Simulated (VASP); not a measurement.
# CsGeBr3 (Pm-3m) in VASP: a series of runs, part 2 of 2

VASP 6.6.1. The steps go on from the part before.

**3. Relaxation of volume and atoms at fixed shape, r2SCAN**

This run uses another cell than the first one, of 33.88 Å³/atom.

Input file POSCAR:

```
CsGeBr3
1.0
    5.5333270000      0.0000000000      0.0000000000
    0.0000000000      5.5333270000      0.0000000000
    0.0000000000      0.0000000000      5.5333270000
Cs Ge Br
1 1 3
Direct
    0.0000000000      0.0000000000      0.0000000000
    0.5000000000      0.5000000000      0.5000000000
    0.5000000000      0.5000000000      0.0000000000
    0.5000000000      0.0000000000      0.5000000000
    0.0000000000      0.5000000000      0.5000000000
```

Input file INCAR.step1:

```
PREC = Accurate
ENCUT = 600
ISMEAR = -1
SIGMA = 0.05
LREAL = False
LASPH = True
NELM = 80
GGA = PE
ALGO = Normal
EDIFF = 1E-4
LWAVE = True
LCHARG = False
```

Input file INCAR.step2:

```
PREC = Accurate
ENCUT = 600
EDIFF = 1E-6
ISMEAR = -1
SIGMA = 0.05
LREAL = False
LASPH = True
NELM = 80
ALGO = Normal
ISIF = 8
LWAVE = False
LCHARG = False
METAGGA = R2SCAN
LMIXTAU = True
IBRION = 2
NSW = 80
EDIFFG = -0.02
ISTART = 1
```

Input file KPOINTS:

```
Automatic mesh
0
Gamma
  4 4 4
```

Potentials or basis: VASP PAW PBE potentials, release 64 (Cs_sv, Ge_d, Br).

Started as:

```sh
$ cat potpaw_PBE.64/Cs_sv/POTCAR potpaw_PBE.64/Ge_d/POTCAR potpaw_PBE.64/Br/POTCAR > POTCAR
$ cp INCAR.step1 INCAR
$ mpirun -np 1 vasp_std > vasp.out
$ cp INCAR.step2 INCAR
$ mpirun -np 1 vasp_std > vasp.out
```

OUTCAR:

```text
PREC = Accurate
   ENCUT = 600
   EDIFF = 1E-6
   ISMEAR = -1
   LREAL = False
   LASPH = True
   NELM = 80
   ISIF = 8
   METAGGA = R2SCAN
   IBRION = 2
   NSW = 80
   EDIFFG = -0.02
   ISTART = 1

 ion  position               nearest neighbor table
   1  0.000  0.000  0.000-
   2  0.500  0.500  0.500-   3 2.77   4 2.77   5 2.77   3 2.77   4 2.77   5 2.77
   3  0.500  0.500  0.000-   2 2.77   2 2.77
   4  0.500  0.000  0.500-   2 2.77   2 2.77
   5  0.000  0.500  0.500-   2 2.77   2 2.77

  LATTYP: Found a simple cubic cell.
 ALAT       =     5.5333270000

  Lattice vectors:

 A1 = (   5.5333270000,   0.0000000000,   0.0000000000)
 A2 = (   0.0000000000,   5.5333270000,   0.0000000000)
 A3 = (   0.0000000000,   0.0000000000,   5.5333270000)

Analysis of symmetry for initial positions (statically):
=====================================================================
 Subroutine PRICEL returns:
 Original cell was already a primitive cell.

 Routine SETGRP: Setting up the symmetry group for a
 simple cubic supercell.

[... 206 lines left out ...]

 E-fermi :   2.0285     XC(G=0):  -8.6580

 val. band max:        1.6855523535   @ k =   0.5000   0.5000   0.5000
 cond. band min:       2.4273315849   @ k =   0.5000   0.5000   0.5000
 fundamental gap:      0.7417792314
 Fermi energy:         2.0284802032

 k-point     1 :       0.0000    0.0000    0.0000
  band No.  band energies     occupation
      1     -24.5159      2.00000
      2     -24.5159      2.00000
      3     -24.5011      2.00000
      4     -24.5011      2.00000
      5     -24.5011      2.00000
      6     -20.4299      2.00000
[... 279 lines left out ...]
     25       2.4273      0.00069
     26       6.8220      0.00000

------------------------ aborting loop because EDIFF is reached ----------------------------------------

  FORCE on cell =-STRESS in cart. coord.  units (eV):
  Direction    XX          YY          ZZ          XY          YZ          ZX
  --------------------------------------------------------------------------------------
  -------------------------------------------------------------------------------------
  Total        0.0631218      0.0631218      0.0631218     -0.0000000     -0.0000000     -0.0000000
  in kB        0.5906064      0.5906064      0.5906064     -0.0000000     -0.0000000     -0.0000000
  external PRESSURE =       0.5906064 kB  Pullay stress =       0.0000000 kB

 VOLUME and BASIS-vectors are now :
 -----------------------------------------------------------------------------
  energy-cutoff  :      600.00
  volume of cell :      171.23
      direct lattice vectors                 reciprocal lattice vectors
     5.553038131  0.000000000  0.000000000     0.180081602  0.000000000  0.000000000
     0.000000000  5.553038131  0.000000000     0.000000000  0.180081602  0.000000000
     0.000000000  0.000000000  5.553038131     0.000000000  0.000000000  0.180081602

 POSITION                                       TOTAL-FORCE (eV/Angst)
 -----------------------------------------------------------------------------------
      0.00000      0.00000      0.00000         0.000000      0.000000      0.000000
      2.77652      2.77652      2.77652         0.000000      0.000000      0.000000
      2.77652      2.77652      0.00000         0.000000      0.000000      0.000000
      2.77652      0.00000      2.77652         0.000000      0.000000      0.000000
      0.00000      2.77652      2.77652         0.000000      0.000000      0.000000
 -----------------------------------------------------------------------------------
    total drift:                                0.000000     -0.000000     -0.000000

  FREE ENERGIE OF THE ION-ELECTRON SYSTEM (eV)
  ---------------------------------------------------
  free  energy   TOTEN  =       -84.7180132022 eV

  energy  without entropy=      -84.7179854295  energy(sigma->0) =      -84.71799932

 reached required accuracy - stopping structural energy minimisation
```

OUTCAR.step1:

```text
PREC = Accurate
   ENCUT = 600
   ISMEAR = -1
   LREAL = False
   LASPH = True
   NELM = 80
[... 504 lines left out ...]
      2.76666      2.76666      0.00000         0.000000      0.000000      0.000000
      2.76666      0.00000      2.76666         0.000000      0.000000      0.000000
      0.00000      2.76666      2.76666         0.000000      0.000000      0.000000
 -----------------------------------------------------------------------------------
    total drift:                                0.000000     -0.000000     -0.000000

  FREE ENERGIE OF THE ION-ELECTRON SYSTEM (eV)
  ---------------------------------------------------
  free  energy   TOTEN  =       -15.8139265412 eV

  energy  without entropy=      -15.8137903906  energy(sigma->0) =      -15.81385847
```

OSZICAR.step1:

```text
N       E                     dE             d eps       ncg     rms          rms(c)
DAV:   1     0.419605718857E+03    0.41961E+03   -0.21498E+04   626   0.246E+03
DAV:   2     0.503658323549E+02   -0.36924E+03   -0.36069E+03   592   0.588E+02
DAV:   3    -0.129844495951E+02   -0.63350E+02   -0.61867E+02   632   0.164E+02
DAV:   4    -0.161889617036E+02   -0.32045E+01   -0.31939E+01   622   0.432E+01
DAV:   5    -0.162519799341E+02   -0.63018E-01   -0.62971E-01   654   0.599E+00    0.498E+00
DAV:   6    -0.158359943492E+02    0.41599E+00   -0.80696E-01   700   0.563E+00    0.289E+00
DAV:   7    -0.158071912183E+02    0.28803E-01   -0.35464E-01   700   0.278E+00    0.104E+00
DAV:   8    -0.158140260135E+02   -0.68348E-02   -0.50956E-02   622   0.195E+00    0.157E-01
DAV:   9    -0.158134952845E+02    0.53073E-03   -0.40733E-03   708   0.622E-01    0.826E-02
DAV:  10    -0.158138983987E+02   -0.40311E-03   -0.10005E-03   624   0.232E-01    0.442E-02
DAV:  11    -0.158139265412E+02   -0.28142E-04   -0.10595E-04   378   0.102E-01
   1 F= -.15813927E+02 E0= -.15813858E+02  d E =-.136151E-03
```

Wall time 12 min (1 thread of Intel Xeon 8259CL, shared host); peak memory 0.4 GiB.

What came out:

```
Free energy                           : -84.7180 eV
Relaxed volume                        : 34.25 Å³/atom
Relaxed cell                          : a = 5.553 Å, b = 5.553 Å, c = 5.553 Å, α = 90.00°, β = 90.00°, γ = 90.00°
Space group after relaxing (to 0.1 Å) : Pm-3m (No. 221)
Energy gained by relaxing             : 0.5 meV/atom
Ionic steps                           : 2
Pressure after relaxing               : 0.1 GPa
Band gap on the k mesh                : 0.74 eV
```

The path:
```tsv
step	energy change (eV)	largest force (eV/Å)	pressure (GPa)	volume (Å³)
1	0.0000	0.0000	0.35	169.42
2	-0.0023	0.0000	0.06	171.23
```

Final structure:
```
Cs Ge Br
1.0
     5.55304    0.00000    0.00000
     0.00000    5.55304    0.00000
     0.00000    0.00000    5.55304
Cs Ge Br
1 1 3
Cartesian
  0.0000 0.0000 0.0000
  2.7765 2.7765 2.7765
  2.7765 2.7765 0.0000
  2.7765 0.0000 2.7765
  0.0000 2.7765 2.7765
```

Caveat: semilocal functionals underestimate gaps, and a narrow one can read as zero; the PAW data sets were made with another functional, which shifts forces and pressure a little; spin-orbit coupling is left out, which moves the levels of the heavy elements.
